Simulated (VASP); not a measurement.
# SrMg2 (P-3m1) in VASP: single point with PBEsol+D3(BJ)

Aim: the single point of SrMg2 with PBEsol+D3(BJ).

Program: VASP 6.6.1. These are calculated values, not measurements. Logs are shortened: lines on timing, memory, paths and dates and some standing lists are left out, and cuts for length are marked.

### Step 1. The cell of the first run

It takes space group P-3m1 (No. 164, trigonal). Conventional cell: a = 4.002 Å, b = 4.002 Å, c = 15.095 Å, α = 90.00°, β = 90.00°, γ = 120.00°. Sr (site symmetry 3m) has 4 Mg at 3.59 to 4.81 Å and 9 Sr at 4.00 to 4.19 Å within 4.9 Å. Within 4.1 Å of Mg (site symmetry 3m) lie 13 Mg at 3.04 to 4.05 Å. Within 4.1 Å of Mg (site symmetry 3m) lie 10 Mg at 3.10 to 4.05 Å and 3 Sr at 3.59 Å.

### Step 2. Single point, PBEsol+D3(BJ)

The input, INCAR:

```
  PREC = Accurate
  ENCUT = 600
  EDIFF = 1E-6
  ISMEAR = 1
  SIGMA = 0.05
  LREAL = F
  LASPH = T
  NELM = 120
  ALGO = Normal
  ISIF = 2
  LWAVE = F
  LCHARG = F
  GGA = PS
  IVDW = 12
  NBANDS = 23
  GGA_COMPAT = F
```

The input, KPOINTS:

```
regular mesh
0
Gamma
  5 5 1
```

The input, POSCAR:

```
SrMg2
1.0
    4.0015920000      0.0000000000      0.0000000000
   -2.0007960000      3.4654800000      0.0000000000
    0.0000000000      0.0000000000     15.0950230000
Sr Mg
2 4
Direct
    0.3333333333      0.6666666667      0.6157500000
    0.6666666667      0.3333333333      0.3842500000
    0.3333333333      0.6666666667      0.9344270000
    0.6666666667      0.3333333333      0.7974600000
    0.3333333333      0.6666666667      0.2025400000
    0.6666666667      0.3333333333      0.0655730000
```

Potentials or basis: VASP PAW PBE potentials, release 64 (Sr_sv, Mg).

The run is started by

```console
$ cat potpaw_PBE.64/Sr_sv/POTCAR potpaw_PBE.64/Mg/POTCAR > POTCAR
$ mpirun -np 1 vasp_std > vasp.out
```

OUTCAR:

```text
PREC = Accurate
   ENCUT = 600
   EDIFF = 1E-6
   ISMEAR = 1
   LREAL = F
   LASPH = T
   NELM = 120
   ISIF = 2
   GGA = PS
   IVDW = 12
 IVDW          = 12

 ion  position               nearest neighbor table
   1  0.333  0.667  0.616-   4 3.59   4 3.59   4 3.59   2 4.19   2 4.19   2 4.19
   2  0.667  0.333  0.384-   5 3.59   5 3.59   5 3.59   1 4.19   1 4.19   1 4.19
   3  0.333  0.667  0.934-   6 3.04   6 3.04   6 3.04   4 3.10   4 3.10   4 3.10
   4  0.667  0.333  0.797-   3 3.10   3 3.10   3 3.10   1 3.59   1 3.59   1 3.59
   5  0.333  0.667  0.203-   6 3.10   6 3.10   6 3.10   2 3.59   2 3.59   2 3.59
   6  0.667  0.333  0.066-   3 3.04   3 3.04   3 3.04   5 3.10   5 3.10   5 3.10

  LATTYP: Found a hexagonal cell.
 ALAT       =     4.0015920000
 C/A-ratio  =     3.7722543928

  Lattice vectors:

 A1 = (   4.0015920000,   0.0000000000,   0.0000000000)
 A2 = (  -2.0007960000,   3.4654800000,   0.0000000000)
 A3 = (   0.0000000000,   0.0000000000,  15.0950230000)

Analysis of symmetry for initial positions (statically):
=====================================================================
 Subroutine PRICEL returns:
 Original cell was already a primitive cell.

 Routine SETGRP: Setting up the symmetry group for a
 hexagonal supercell.

 Subroutine GETGRP returns: Found 12 space group operations
 (whereof 12 operations were pure point group operations)
 out of a pool of 24 trial point group operations.

The static configuration has the point symmetry D_3d.

Analysis of symmetry for dynamics (positions and initial velocities):
=====================================================================
 Subroutine PRICEL returns:
 Original cell was already a primitive cell.

 Routine SETGRP: Setting up the symmetry group for a
 hexagonal supercell.

 Subroutine GETGRP returns: Found 12 space group operations
 (whereof 12 operations were pure point group operations)
 out of a pool of 24 trial point group operations.

The dynamic configuration has the point symmetry D_3d.

 Subroutine INISYM returns: Found 12 space group operations
 (whereof 12 operations are pure point group operations),
 and found     1 'primitive' translations

----------------------------------------------------------------------------------------

                                     Primitive cell

  volume of cell :     209.3293

  direct lattice vectors                    reciprocal lattice vectors
     4.001592000  0.000000000  0.000000000     0.249900540  0.144280157  0.000000000
    -2.000796000  3.465480000  0.000000000     0.000000000  0.288560315  0.000000000
     0.000000000  0.000000000 15.095023000     0.000000000  0.000000000  0.066247001

  length of vectors
     4.001592000  4.001591716 15.095023000     0.288560294  0.288560315  0.066247001

  position of ions in fractional coordinates (direct lattice)
     0.333333333  0.666666667  0.615750000
     0.666666667  0.333333333  0.384250000
     0.333333333  0.666666667  0.934427000
     0.666666667  0.333333333  0.797460000
     0.333333333  0.666666667  0.202540000
     0.666666667  0.333333333  0.065573000

  ion indices of the primitive-cell ions
   primitive index   ion index
                 1           1
                 2           2
                 3           3
                 4           4
                 5           5
                 6           6

----------------------------------------------------------------------------------------

 KPOINTS: regular mesh

Automatic generation of k-mesh.
 Grid dimensions read from file:
 generate k-points for:    5    5    1

 Generating k-lattice:

  Cartesian coordinates                     Fractional coordinates (reciprocal lattice)
     0.049980108  0.028856031  0.000000000     0.200000000  0.000000000  0.000000000
     0.000000000  0.057712063  0.000000000     0.000000000  0.200000000  0.000000000
     0.000000000  0.000000000  0.066247001     0.000000000  0.000000000  1.000000000

  Length of vectors
     0.057712059  0.057712063  0.066247001

  Shift w.r.t. Gamma in fractional coordinates (k-lattice)
     0.000000000  0.000000000  0.000000000

 Subroutine IBZKPT returns following result:
 ===========================================

 Found      5 irreducible k-points:

 Following reciprocal coordinates:
            Coordinates               Weight
  0.000000  0.000000  0.000000      1.000000
  0.200000 -0.000000  0.000000      6.000000
  0.400000  0.000000  0.000000      6.000000
  0.200000  0.200000  0.000000      6.000000
  0.400000  0.200000  0.000000      6.000000
   k-points           NKPTS =      5   k-points in BZ     NKDIM =      5   number of bands    NBANDS=     23
   number of dos      NEDOS =    301   number of ions     NIONS =      6
   total plane-waves  NPLWV = 129024
   dimension x,y,z NGX =    32 NGY =   32 NGZ =  126
   dimension x,y,z NGXF=    64 NGYF=   64 NGZF=  252
   ions per type =               2   4
   NGX,Y,Z   is equivalent  to a cutoff of  13.29, 13.29, 13.88 a.u.
   NGXF,Y,Z  is equivalent  to a cutoff of  26.59, 26.59, 27.75 a.u.
 SYSTEM =  unknown system
   PREC   = accura    normal or accurate (medium, high low for compatibility)
   ISTART =      0    job   : 0-new  1-cont  2-samecut
   ICHARG =      2    charge: 1-file 2-atom 10-const
   ISPIN  =      1    spin polarized calculation?
   LNONCOLLINEAR =      F non collinear calculations
   LSORBIT =      F    spin-orbit coupling
   LASPH  =      T    aspherical Exc in radial PAW
   ENCUT  =  600.0 eV  44.10 Ry    6.64 a.u.   7.99  7.99 30.15*2*pi/ulx,y,z
   NELM   =    120;   NELMIN=  2; NELMDL= -5     # of ELM steps
   EDIFF  = 0.1E-05   stopping-criterion for ELM
   LREAL  =      F    real-space projection
   EDIFFG = 0.1E-04   stopping-criterion for IOM
   NSW    =      0    number of steps for IOM
   IBRION =     -1    ionic relax: 0-MD 1-quasi-New 2-CG
   NFREE  =      0    steps in history (QN), initial steepest desc. (CG)
   ISIF   =      2    stress and relaxation
   ISYM   =      2    0-nonsym 1-usesym 2-fastsym
   POTIM  = 0.5000    time-step for ionic-motion
   TEBEG  =    0.0;   TEEND  =   0.0 temperature during run
   PSTRESS=    0.0 pullay stress
   NELECT =      28.0000    total number of electrons
   NUPDOWN=      -1.0000    fix difference up-down
   EMIN   =  10.00;   EMAX   =-10.00  energy-range for DOS
   EFERMI =   0.00;   METHOD = LEGACY
   ISMEAR =     1;   SIGMA  =   0.05  broadening in eV -4-tet -1-fermi 0-gaus
   EFERMI_NEDOS =   21; number of points for ismear=-14 and -15
   IALGO  =     38    algorithm
   IMIX   =      4    mixing-type and parameters
     AMIX     =   0.40;   BMIX     =  1.00
     AMIX_MAG =   1.60;   BMIX_MAG =  1.00
  volume/ion in A,a.u.               =      34.89       235.44
  Fermi-wavevector in a.u.,A,eV,Ry     =   0.837242  1.582157  9.537326  0.700974
  Thomas-Fermi vector in A             =   1.951099
   LORBIT       =      0    0 simple, 1 ext, 2 COOP (PROOUT), +10 PAW based schemes
   GGA     = PS    functional components
   LHFCALC =     F    Hartree Fock is set to
   AEXX    =    0.0000 exact exchange contribution
   IVDW    =    12    specifies the selected vdW correction
   LEPSILON=     F    determine dielectric tensor
   LRPA    =     F    only Hartree local field effects (RPA)
 non-spin polarized calculation
 Methfessel and Paxton  Order N= 1 SIGMA  =   0.05
  energy-cutoff  :      600.00
  volume of cell :      209.33
 maximum number of plane-waves:      6996
 NGX is ok and might be reduce to    32
   NGX = 15   NGY = 15   NGZ = 61

 number of electron      28.0000000 magnetization

 Free energy of the ion-electron system (eV)
  ---------------------------------------------------
  ext. energy  EPLUGINS =         0.00000000
  ---------------------------------------------------
  free energy    TOTEN  =        -9.49033802 eV

  energy without entropy =       -9.49149583  energy(sigma->0) =       -9.49072395

 E-fermi :   1.7238     XC(G=0):  -7.8641

 val. band max:        1.6685097184   @ k =   0.4000   0.2000   0.0000
 cond. band min:       1.7455123551   @ k =   0.4000   0.2000   0.0000
 fundamental gap:      0.0770026367
 Fermi energy:         1.7237554234

 k-point     1 :       0.0000    0.0000    0.0000
  band No.  band energies     occupation
      1     -34.3849      2.00000
      2     -34.3754      2.00000
      3     -16.4932      2.00000
      4     -16.3613      2.00000
      5     -16.2728      2.00000
      6     -16.2728      2.00000
      7     -16.2587      2.00000
      8     -16.2587      2.00000
      9      -4.1776      2.00000
     10      -3.0064      2.00000
     11      -2.1111      2.00000
     12      -0.5234      2.00000
     13      -0.4390      2.00000
     14       1.8807     -0.00008
     15       2.4743     -0.00000
     16       3.8496      0.00000
     17       4.3623      0.00000
     18       4.3623      0.00000
     19       4.5527      0.00000
     20       4.5527      0.00000
     21       5.7734      0.00000
     22       5.7734      0.00000
     23       6.3682      0.00000

 k-point     2 :       0.2000   -0.0000    0.0000
  band No.  band energies     occupation
      1     -34.3762      2.00000
      2     -34.3683      2.00000
      3     -16.4698      2.00000
      4     -16.3902      2.00000
      5     -16.3606      2.00000
      6     -16.3422      2.00000
      7     -16.2991      2.00000
      8     -16.2804      2.00000
      9      -3.6831      2.00000
     10      -2.5175      2.00000
     11      -1.5206      2.00000
     12       0.0085      2.00000
     13       0.0614      2.00000
     14       2.2747     -0.00000
     15       2.4560     -0.00000
     16       3.2785      0.00000
     17       3.5611      0.00000
     18       3.6291      0.00000
     19       4.2194      0.00000
     20       4.7934      0.00000
     21       4.9237      0.00000
     22       5.0175      0.00000
     23       5.0499      0.00000

 k-point     3 :       0.4000    0.0000    0.0000
  band No.  band energies     occupation
      1     -34.3614      2.00000
      2     -34.3573      2.00000
      3     -16.5478      2.00000
      4     -16.5322      2.00000
      5     -16.4057      2.00000
      6     -16.3512      2.00000
      7     -16.3403      2.00000
      8     -16.3161      2.00000
      9      -2.2355      2.00000
     10      -1.1114      2.00000
     11      -0.0286      2.00000
     12       0.2487      2.00000
     13       0.8444      2.00000
     14       1.2243      2.00000
     15       1.4238      2.00000
     16       2.0058     -0.00000
     17       2.3446     -0.00000
     18       3.0290      0.00000
     19       3.2870      0.00000
     20       3.5575      0.00000
     21       4.3365      0.00000
     22       4.8344      0.00000
     23       4.9047      0.00000

 k-point     4 :       0.2000    0.2000    0.0000
  band No.  band energies     occupation
      1     -34.3644      2.00000
      2     -34.3593      2.00000
      3     -16.4890      2.00000
      4     -16.4822      2.00000
      5     -16.4166      2.00000
      6     -16.3539      2.00000
      7     -16.3534      2.00000
      8     -16.3346      2.00000
      9      -2.7080      2.00000
     10      -1.5638      2.00000
     11      -0.4613      2.00000
     12       0.7725      2.00000
     13       1.0186      2.00000
     14       1.7907     -0.06754
     15       2.2283     -0.00000
     16       2.4065     -0.00000
     17       2.5948     -0.00000
     18       2.8356      0.00000
     19       2.9904      0.00000
     20       3.4863      0.00000
     21       3.7390      0.00000
     22       4.1084      0.00000
     23       4.2181      0.00000

 k-point     5 :       0.4000    0.2000    0.0000
  band No.  band energies     occupation
      1     -34.3563      2.00000
      2     -34.3544      2.00000
      3     -16.5396      2.00000
      4     -16.5237      2.00000
      5     -16.4160      2.00000
      6     -16.4002      2.00000
      7     -16.3714      2.00000
      8     -16.3538      2.00000
      9      -1.0573      2.00000
     10      -0.4985      2.00000
     11       0.0705      2.00000
     12       0.5132      2.00000
     13       1.0184      2.00000
     14       1.4892      2.00000
     15       1.6685      2.06574
     16       1.7455      0.33515
     17       2.0871     -0.00000
     18       2.2702     -0.00000
     19       2.4945     -0.00000
     20       3.0566      0.00000
     21       3.1516      0.00000
     22       3.7977      0.00000
     23       3.8269      0.00000

------------------------ aborting loop because EDIFF is reached ----------------------------------------

 Edisp (eV)   -1.37178

 E8    (eV) :    -0.9667

  FORCE on cell =-STRESS in cart. coord.  units (eV):
  Direction    XX          YY          ZZ          XY          YZ          ZX
  --------------------------------------------------------------------------------------
  -------------------------------------------------------------------------------------
  Total      -2.86122    -2.86122    -0.95699     0.00000     0.00000    -0.00000
  in kB     -21.89937   -21.89937    -7.32463     0.00000     0.00000    -0.00000
  external pressure =      -17.04 kB  Pullay stress =        0.00 kB

 VOLUME and BASIS-vectors are now :
 -----------------------------------------------------------------------------
  energy-cutoff  :      600.00
  volume of cell :      209.33
      direct lattice vectors                 reciprocal lattice vectors
     4.001592000  0.000000000  0.000000000     0.249900540  0.144280157  0.000000000
    -2.000796000  3.465480000  0.000000000     0.000000000  0.288560315  0.000000000
     0.000000000  0.000000000 15.095023000     0.000000000  0.000000000  0.066247001

 POSITION                                       TOTAL-FORCE (eV/Angst)
 -----------------------------------------------------------------------------------
     -0.00000      2.31032      9.29476        -0.000000      0.000000      0.056994
      2.00080      1.15516      5.80026         0.000000     -0.000000     -0.056994
     -0.00000      2.31032     14.10520         0.000000      0.000000     -0.185139
      2.00080      1.15516     12.03768        -0.000000      0.000000     -0.136772
     -0.00000      2.31032      3.05735        -0.000000     -0.000000      0.136772
      2.00080      1.15516      0.98983        -0.000000      0.000000      0.185139
 -----------------------------------------------------------------------------------
    total drift:                               -0.000000      0.000000      0.000000

  FREE ENERGIE OF THE ION-ELECTRON SYSTEM (eV)
  ---------------------------------------------------
  free  energy   TOTEN  =       -10.8621227077 eV

  energy  without entropy=      -10.8632805206  energy(sigma->0) =      -10.86250865
```

It took 47 s on 1 thread of Intel Xeon (Emerald Rapids), shared host; peak memory 0.36 GiB.

Results:

| Property | Result |
| --- | --- |
| Free energy | -10.8621 eV |
| Pressure | -1.7 GPa |
| Largest force | 0.185 eV/Å |
| Band gap on the k mesh | zero (bands 14 and 15 overlap by 0.85 eV) |
| Dispersion energy per atom | -0.229 eV |

Forces in eV/Å, atoms in the order of the input:
```
Sr   0.000  0.000  0.057
Sr   0.000  0.000 -0.057
Mg   0.000  0.000 -0.185
Mg   0.000  0.000 -0.137
Mg   0.000  0.000  0.137
Mg   0.000  0.000  0.185
```

Caveat: the k points lie up to 0.42 Å⁻¹ apart, too coarse for converged energies and pressures of a metal; the PAW data sets were made with another functional, which shifts forces and pressure a little.

The gap in the log of VASP goes by the Fermi energy; the results here count the filled bands.